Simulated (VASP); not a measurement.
# Li2Ca (Fd-3m) in VASP: notebook

Li2Ca is run at these levels: r2SCAN; tasks: single point.

Program: VASP 6.6.1. These are calculated values, not measurements. Logs are shortened: lines on timing, memory, paths and dates and some standing lists are left out, and cuts for length are marked.

## 1. The cell of the first run

Symmetry: Fd-3m, No. 227, cubic system. The conventional cell has a = 8.629 Å, b = 8.629 Å, c = 8.629 Å, α = 90.00°, β = 90.00°, γ = 90.00°. Within 4.0 Å of Li (site symmetry -3m) lie 6 Li at 3.05 Å and 6 Ca at 3.58 Å. Ca (site symmetry -43m) has 12 Li at 3.58 Å and 4 Ca at 3.74 Å within 4.7 Å.

## 2. Single point, r2SCAN (26.77 Å³/atom)

Input file POSCAR:

```
Li2Ca
1.0
    0.0000000000      4.3143503282      4.3143503282
    4.3143503282      0.0000000000      4.3143503282
    4.3143503282      4.3143503282      0.0000000000
Li Ca
4 2
Direct
    0.1250000000      0.1250000000      0.1250000000
    0.6250000000      0.1250000000      0.1250000000
    0.1250000000      0.1250000000      0.6250000000
    0.1250000000      0.6250000000      0.1250000000
    0.5000000000      0.5000000000      0.5000000000
    0.7500000000      0.7500000000      0.7500000000
```

Input file INCAR.step1:

```
ALGO = Normal
EDIFF = 1E-4
ENCUT = 520
GGA = PE
ISMEAR = 0
LASPH = True
LCHARG = False
LREAL = False
LWAVE = True
NBANDS = 25
NELM = 80
PREC = Accurate
SIGMA = 0.1
```

Input file INCAR.step2:

```
ALGO = Normal
EDIFF = 1E-7
ENCUT = 520
ISIF = 2
ISMEAR = 0
ISTART = 1
LASPH = True
LCHARG = False
LMIXTAU = True
LREAL = False
LWAVE = False
METAGGA = R2SCAN
NBANDS = 25
NELM = 80
PREC = Accurate
SIGMA = 0.1
```

Input file KPOINTS:

```
k-points
0
Gamma
  8 8 8
```

Potentials or basis: VASP PAW PBE potentials, release 64 (Li_sv, Ca_sv).

The run is started by

```console
$ cat potpaw_PBE.64/Li_sv/POTCAR potpaw_PBE.64/Ca_sv/POTCAR > POTCAR
$ cp INCAR.step1 INCAR
$ mpirun -np 1 vasp_std > vasp.out
$ cp INCAR.step2 INCAR
$ mpirun -np 1 vasp_std > vasp.out
```

OUTCAR:

```text
EDIFF = 1E-7
   ENCUT = 520
   ISIF = 2
   ISMEAR = 0
   ISTART = 1
   LASPH = True
   LREAL = False
   METAGGA = R2SCAN
   NELM = 80
   PREC = Accurate

 ion  position               nearest neighbor table
   1  0.125  0.125  0.125-
   2  0.625  0.125  0.125-
   3  0.125  0.125  0.625-
   4  0.125  0.625  0.125-
   5  0.500  0.500  0.500-
   6  0.750  0.750  0.750-

  LATTYP: Found a face centered cubic cell.
 ALAT       =     8.6287006564

  Lattice vectors:

 A1 = (   0.0000000000,   4.3143503282,   4.3143503282)
 A2 = (   4.3143503282,   0.0000000000,   4.3143503282)
 A3 = (   4.3143503282,   4.3143503282,   0.0000000000)

Analysis of symmetry for initial positions (statically):
=====================================================================
 Subroutine PRICEL returns:
 Original cell was already a primitive cell.

 Routine SETGRP: Setting up the symmetry group for a
 face centered cubic supercell.

 Subroutine GETGRP returns: Found 48 space group operations
 (whereof 24 operations were pure point group operations)
 out of a pool of 48 trial point group operations.

The static configuration has the point symmetry T_d .
 The point group associated with its full space group is O_h .

Analysis of symmetry for dynamics (positions and initial velocities):
=====================================================================
 Subroutine PRICEL returns:
 Original cell was already a primitive cell.

 Routine SETGRP: Setting up the symmetry group for a
 face centered cubic supercell.

 Subroutine GETGRP returns: Found 48 space group operations
 (whereof 24 operations were pure point group operations)
 out of a pool of 48 trial point group operations.

The dynamic configuration has the point symmetry T_d .
 The point group associated with its full space group is O_h .

 Subroutine INISYM returns: Found 48 space group operations
 (whereof 24 operations are pure point group operations),
 and found     1 'primitive' translations

----------------------------------------------------------------------------------------

                                     Primitive cell

  volume of cell :     160.6113

  direct lattice vectors                    reciprocal lattice vectors
     0.000000000  4.314350328  4.314350328    -0.115892304  0.115892304  0.115892304
     4.314350328  0.000000000  4.314350328     0.115892304 -0.115892304  0.115892304
     4.314350328  4.314350328  0.000000000     0.115892304  0.115892304 -0.115892304

  length of vectors
     6.101412747  6.101412747  6.101412747     0.200731359  0.200731359  0.200731359

  position of ions in fractional coordinates (direct lattice)
     0.125000000  0.125000000  0.125000000
     0.625000000  0.125000000  0.125000000
     0.125000000  0.125000000  0.625000000
     0.125000000  0.625000000  0.125000000
     0.500000000  0.500000000  0.500000000
     0.750000000  0.750000000  0.750000000

  ion indices of the primitive-cell ions
   primitive index   ion index
                 1           1
                 2           2
                 3           3
                 4           4
                 5           5
                 6           6

----------------------------------------------------------------------------------------

 KPOINTS: k-points

Automatic generation of k-mesh.
 Grid dimensions read from file:
 generate k-points for:    8    8    8

 Generating k-lattice:

  Cartesian coordinates                     Fractional coordinates (reciprocal lattice)
    -0.014486538  0.014486538  0.014486538     0.125000000  0.000000000  0.000000000
     0.014486538 -0.014486538  0.014486538     0.000000000  0.125000000  0.000000000
     0.014486538  0.014486538 -0.014486538     0.000000000  0.000000000  0.125000000

  Length of vectors
     0.025091420  0.025091420  0.025091420

  Shift w.r.t. Gamma in fractional coordinates (k-lattice)
     0.000000000  0.000000000  0.000000000

 Subroutine IBZKPT returns following result:
 ===========================================

 Found     29 irreducible k-points:

 Following reciprocal coordinates:
            Coordinates               Weight
  0.000000  0.000000  0.000000      1.000000
  0.125000  0.000000  0.000000      8.000000
  0.250000  0.000000  0.000000      8.000000
  0.375000  0.000000  0.000000      8.000000
  0.500000  0.000000  0.000000      4.000000
  0.125000  0.125000  0.000000      6.000000
[... 16 lines left out ...]
  0.500000  0.250000  0.125000     48.000000
 -0.375000  0.250000  0.125000     24.000000
 [... further k-points ...]
   k-points           NKPTS =     29   k-points in BZ     NKDIM =     29   number of bands    NBANDS=     25
   number of dos      NEDOS =    301   number of ions     NIONS =      6
   total plane-waves  NPLWV = 110592
   dimension x,y,z NGX =    48 NGY =   48 NGZ =   48
   dimension x,y,z NGXF=    96 NGYF=   96 NGZF=   96
   ions per type =               4   2
   NGX,Y,Z   is equivalent  to a cutoff of  13.08, 13.08, 13.08 a.u.
   NGXF,Y,Z  is equivalent  to a cutoff of  26.16, 26.16, 26.16 a.u.
 SYSTEM =  unknown system
   PREC   = accura    normal or accurate (medium, high low for compatibility)
   ISTART =      1    job   : 0-new  1-cont  2-samecut
   ICHARG =      0    charge: 1-file 2-atom 10-const
   ISPIN  =      1    spin polarized calculation?
   LNONCOLLINEAR =      F non collinear calculations
   LSORBIT =      F    spin-orbit coupling
   LASPH  =      T    aspherical Exc in radial PAW
   ENCUT  =  520.0 eV  38.22 Ry    6.18 a.u.  11.34 11.34 11.34*2*pi/ulx,y,z
   NELM   =     80;   NELMIN=  2; NELMDL=  0     # of ELM steps
   EDIFF  = 0.1E-06   stopping-criterion for ELM
   LREAL  =      F    real-space projection
   EDIFFG = 0.1E-05   stopping-criterion for IOM
   NSW    =      0    number of steps for IOM
   IBRION =     -1    ionic relax: 0-MD 1-quasi-New 2-CG
   NFREE  =      0    steps in history (QN), initial steepest desc. (CG)
   ISIF   =      2    stress and relaxation
   ISYM   =      2    0-nonsym 1-usesym 2-fastsym
   POTIM  = 0.5000    time-step for ionic-motion
   TEBEG  =    0.0;   TEEND  =   0.0 temperature during run
   PSTRESS=    0.0 pullay stress
   NELECT =      32.0000    total number of electrons
   NUPDOWN=      -1.0000    fix difference up-down
   EMIN   =  10.00;   EMAX   =-10.00  energy-range for DOS
   EFERMI =   0.00;   METHOD = LEGACY
   ISMEAR =     0;   SIGMA  =   0.10  broadening in eV -4-tet -1-fermi 0-gaus
   EFERMI_NEDOS =   21; number of points for ismear=-14 and -15
   IALGO  =     38    algorithm
   IMIX   =      4    mixing-type and parameters
     AMIX     =   0.40;   BMIX     =  1.00
     AMIX_MAG =   1.60;   BMIX_MAG =  1.00
  volume/ion in A,a.u.               =      26.77       180.64
  Fermi-wavevector in a.u.,A,eV,Ry     =   0.956165  1.806889 12.439142  0.914251
  Thomas-Fermi vector in A             =   2.085068
   LORBIT       =      0    0 simple, 1 ext, 2 COOP (PROOUT), +10 PAW based schemes
   METAGGA = R2SCAN    functional components
   LHFCALC =     F    Hartree Fock is set to
   AEXX    =    0.0000 exact exchange contribution
   IVDW    =     0    specifies the selected vdW correction
   LEPSILON=     F    determine dielectric tensor
   LRPA    =     F    only Hartree local field effects (RPA)
 non-spin polarized calculation
 Gauss-broadening in eV      SIGMA  =   0.10
  energy-cutoff  :      520.00
  volume of cell :      160.61
 maximum number of plane-waves:      4351
 NGX is ok and might be reduce to    48
   NGX = 23   NGY = 23   NGZ = 23

 number of electron      31.9999979 magnetization

 Free energy of the ion-electron system (eV)
  ---------------------------------------------------
  ext. energy  EPLUGINS =         0.00000000
  ---------------------------------------------------
  free energy    TOTEN  =       -23.70353241 eV

  energy without entropy =      -23.68615125  energy(sigma->0) =      -23.69484183

 E-fermi :   1.4918     XC(G=0):  -7.9319

 val. band max:        1.4629373808   @ k =   0.1250   0.1250   0.0000
 cond. band min:       1.5088504169   @ k =  -0.2500   0.2500   0.0000
 fundamental gap:      0.0459130360
 Fermi energy:         1.4918473149

 k-point     1 :       0.0000    0.0000    0.0000
  band No.  band energies     occupation
      1     -46.4258      2.00000
      2     -46.4125      2.00000
      3     -46.4125      2.00000
      4     -46.4125      2.00000
      5     -42.3453      2.00000
      6     -42.3283      2.00000
[... 17 lines left out ...]
     24       5.4319      0.00000
     25       5.4319      0.00000

 k-point     2 :       0.1250    0.0000    0.0000
  band No.  band energies     occupation
      1     -46.4254      2.00000
      2     -46.4130      2.00000
      3     -46.4126      2.00000
      4     -46.4126      2.00000
      5     -42.3448      2.00000
      6     -42.3288      2.00000
[... 17 lines left out ...]
     24       5.3894      0.00000
     25       5.4141      0.00000

 k-point     3 :       0.2500    0.0000    0.0000
  band No.  band energies     occupation
      1     -46.4244      2.00000
      2     -46.4140      2.00000
      3     -46.4126      2.00000
      4     -46.4126      2.00000
      5     -42.3435      2.00000
      6     -42.3301      2.00000
[... 17 lines left out ...]
     24       5.1563      0.00000
     25       5.1563      0.00000

 k-point     4 :       0.3750    0.0000    0.0000
  band No.  band energies     occupation
      1     -46.4231      2.00000
      2     -46.4152      2.00000
      3     -46.4126      2.00000
      4     -46.4125      2.00000
      5     -42.3419      2.00000
      6     -42.3317      2.00000
[... 17 lines left out ...]
     24       4.8344      0.00000
     25       5.3180      0.00000

 k-point     5 :       0.5000    0.0000    0.0000
  band No.  band energies     occupation
      1     -46.4225      2.00000
      2     -46.4159      2.00000
      3     -46.4126      2.00000
      4     -46.4126      2.00000
      5     -42.3411      2.00000
      6     -42.3326      2.00000
[... 17 lines left out ...]
     24       4.6901      0.00000
     25       5.4963      0.00000

 k-point     6 :       0.1250    0.1250    0.0000
  band No.  band energies     occupation
      1     -46.4253      2.00000
      2     -46.4131      2.00000
      3     -46.4126      2.00000
      4     -46.4126      2.00000
      5     -42.3447      2.00000
      6     -42.3289      2.00000
[... 17 lines left out ...]
     24       5.3486      0.00000
     25       5.5677      0.00000
[... 393 lines left out ...]
 k-point    21 :       0.5000    0.5000    0.0000
  band No.  band energies     occupation
      1     -46.4192      2.00000
      2     -46.4192      2.00000
      3     -46.4125      2.00000
      4     -46.4125      2.00000
      5     -42.3368      2.00000
      6     -42.3368      2.00000
[... 17 lines left out ...]
     24       4.6162      0.00000
     25       4.6601      0.00000

 k-point    22 :       0.3750    0.2500    0.1250
  band No.  band energies     occupation
      1     -46.4235      2.00000
      2     -46.4149      2.00000
      3     -46.4126      2.00000
      4     -46.4126      2.00000
      5     -42.3424      2.00000
      6     -42.3312      2.00000
[... 17 lines left out ...]
     24       5.1561      0.00000
     25       5.1621      0.00000

 k-point    23 :       0.5000    0.2500    0.1250
  band No.  band energies     occupation
      1     -46.4223      2.00000
      2     -46.4161      2.00000
      3     -46.4126      2.00000
      4     -46.4125      2.00000
      5     -42.3408      2.00000
      6     -42.3329      2.00000
[... 17 lines left out ...]
     24       4.8419      0.00000
     25       5.1151      0.00000

 k-point    24 :      -0.3750    0.2500    0.1250
  band No.  band energies     occupation
      1     -46.4215      2.00000
      2     -46.4168      2.00000
      3     -46.4126      2.00000
      4     -46.4126      2.00000
      5     -42.3398      2.00000
      6     -42.3338      2.00000
[... 17 lines left out ...]
     24       4.5843      0.00000
     25       5.1434      0.00000

 [... further k-points ...]
[... 5 lines left out ...]
  --------------------------------------------------------------------------------------
  -------------------------------------------------------------------------------------
  Total        0.9514014      0.9514014      0.9514014     -0.0000000     -0.0000000      0.0000000
  in kB        9.4906980      9.4906980      9.4906980     -0.0000000     -0.0000000      0.0000000
  external PRESSURE =       9.4906980 kB  Pullay stress =       0.0000000 kB

 VOLUME and BASIS-vectors are now :
 -----------------------------------------------------------------------------
  energy-cutoff  :      520.00
  volume of cell :      160.61
      direct lattice vectors                 reciprocal lattice vectors
     0.000000000  4.314350328  4.314350328    -0.115892304  0.115892304  0.115892304
     4.314350328  0.000000000  4.314350328     0.115892304 -0.115892304  0.115892304
     4.314350328  4.314350328  0.000000000     0.115892304  0.115892304 -0.115892304

 POSITION                                       TOTAL-FORCE (eV/Angst)
 -----------------------------------------------------------------------------------
      1.07859      1.07859      1.07859        -0.000000      0.000000      0.000000
      1.07859      3.23576      3.23576        -0.000000      0.000000      0.000000
      3.23576      3.23576      1.07859        -0.000000      0.000000      0.000000
      3.23576      1.07859      3.23576        -0.000000      0.000000      0.000000
      4.31435      4.31435      4.31435        -0.000000     -0.000000     -0.000000
      6.47153      6.47153      6.47153         0.000000      0.000000      0.000000
 -----------------------------------------------------------------------------------
    total drift:                               -0.000000      0.000000      0.000000

  FREE ENERGIE OF THE ION-ELECTRON SYSTEM (eV)
  ---------------------------------------------------
  free  energy   TOTEN  =       -23.7035324085 eV

  energy  without entropy=      -23.6861512507  energy(sigma->0) =      -23.69484183
```

Run time: 13 min. Hardware: 1 thread of Oxide Virtual Turin-like, shared host; peak memory 0.38 GiB.

What came out:

* Free energy: -23.7035 eV
* Band gap on the k mesh: zero (bands 16 and 17 overlap by 0.73 eV)

Levels at points of the mesh, in eV from the Fermi level:
```csv
k point,band 14,band 15,band 16,band 17,band 18,band 19
"(0.00, 0.00, 0.00)",0.18,0.18,0.18,0.55,0.57,0.57
"(0.50, 0.00, 0.00)",-2.53,0.14,0.14,0.40,0.49,0.49
"(0.50, 0.50, 0.00)",-2.26,-0.81,-0.81,-0.39,-0.39,1.96
```

Caveat: the cutoff is under 1.25 times the usual one of these potentials, so pressure, stress and relaxed cells hold a basis-set (Pulay) error; the PAW data sets were made with another functional, which shifts forces and pressure a little.

[end of part 1 of 2]

The gap in the log of VASP goes by the Fermi energy; the results here count the filled bands.